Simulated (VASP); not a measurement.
Runs of VASP 6.6.1 on CoO. Symmetry: Fm-3m, No. 225, cubic system. The conventional cell has a = 4.263 Å, b = 4.263 Å, c = 4.263 Å, α = 90.00°, β = 90.00°, γ = 90.00°. Co (site symmetry m-3m) has 6 O at 2.13 Å as nearest neighbours. O (site symmetry m-3m) has 6 Co at 2.13 Å as nearest neighbours. 

```tsv
level	spin	U	gap on the mesh (eV)	pressure (GPa)	moment (μB)
PBEsol+U	off	Co d U = 7 eV	none	-29.9	-
r2SCAN+U	collinear, random start	Co d U = 3 eV	none	-7.6	3.00
r2SCAN+U	collinear, random start	Co d U = 2 eV	none	-7.6	3.00
PBEsol	collinear, random start	-	none	-11.8	2.91
PBEsol	collinear, zero start	-	none	-29.1	0.00
PBEsol+U	collinear, random start	Co d U = 7 eV	none	(a)	3.00
r2SCAN+U	collinear, zero start	Co d U = 3 eV	none	-25.6	0.00
r2SCAN+U	off	Co d U = 2 eV	none	-25.4	-
```

Alike in all rows: task single point; potentials or basis VASP PAW PBE potentials, release 64 (Co, O); cell as given; k mesh 8 × 8 × 8; cutoff (eV) 520; smearing gaussian 0.05 eV.

**Question.** Fill in the values left out.

**Answer.** (a) -12.1.

Caveats: the PAW data sets were made with another functional, which shifts forces and pressure a little; a cell with one magnetic atom can't hold antiferromagnetic order, which such compounds often take (some runs); the pressure on the cell as given is tens of GPa (some runs); an odd number of electrons without spin polarisation forces a metal (some runs); a magnetic or distorted state may lie lower (some runs); U without spin polarisation on a metal has little footing (some runs); semilocal functionals often make such compounds metallic where correlation or magnetic order opens a gap, which also shifts bond lengths (some runs).

A k mesh can miss the band edges.

A gap of «none» marks a metal or a gap under the smearing width.

Not every run made on this cell is shown here.

Wall-clock times with 2 atoms in the input: PBEsol+U single point (2 runs), 4.1 to 7.6 s each on one MPI rank of Intel Xeon 6975P-C (Granite Rapids); PBEsol single point (2 runs), 7.9 to 10 s each on one MPI rank of Intel Xeon 6975P-C (Granite Rapids); r2SCAN+U single point (4 runs), 55 s to 1.9 min each on one MPI rank of Intel Xeon Platinum 8375C (Ice Lake). Launch command: `mpirun -np 1 vasp_std > vasp.out`. This isn't a like-for-like benchmark. The hosts were shared, so the times are rough.
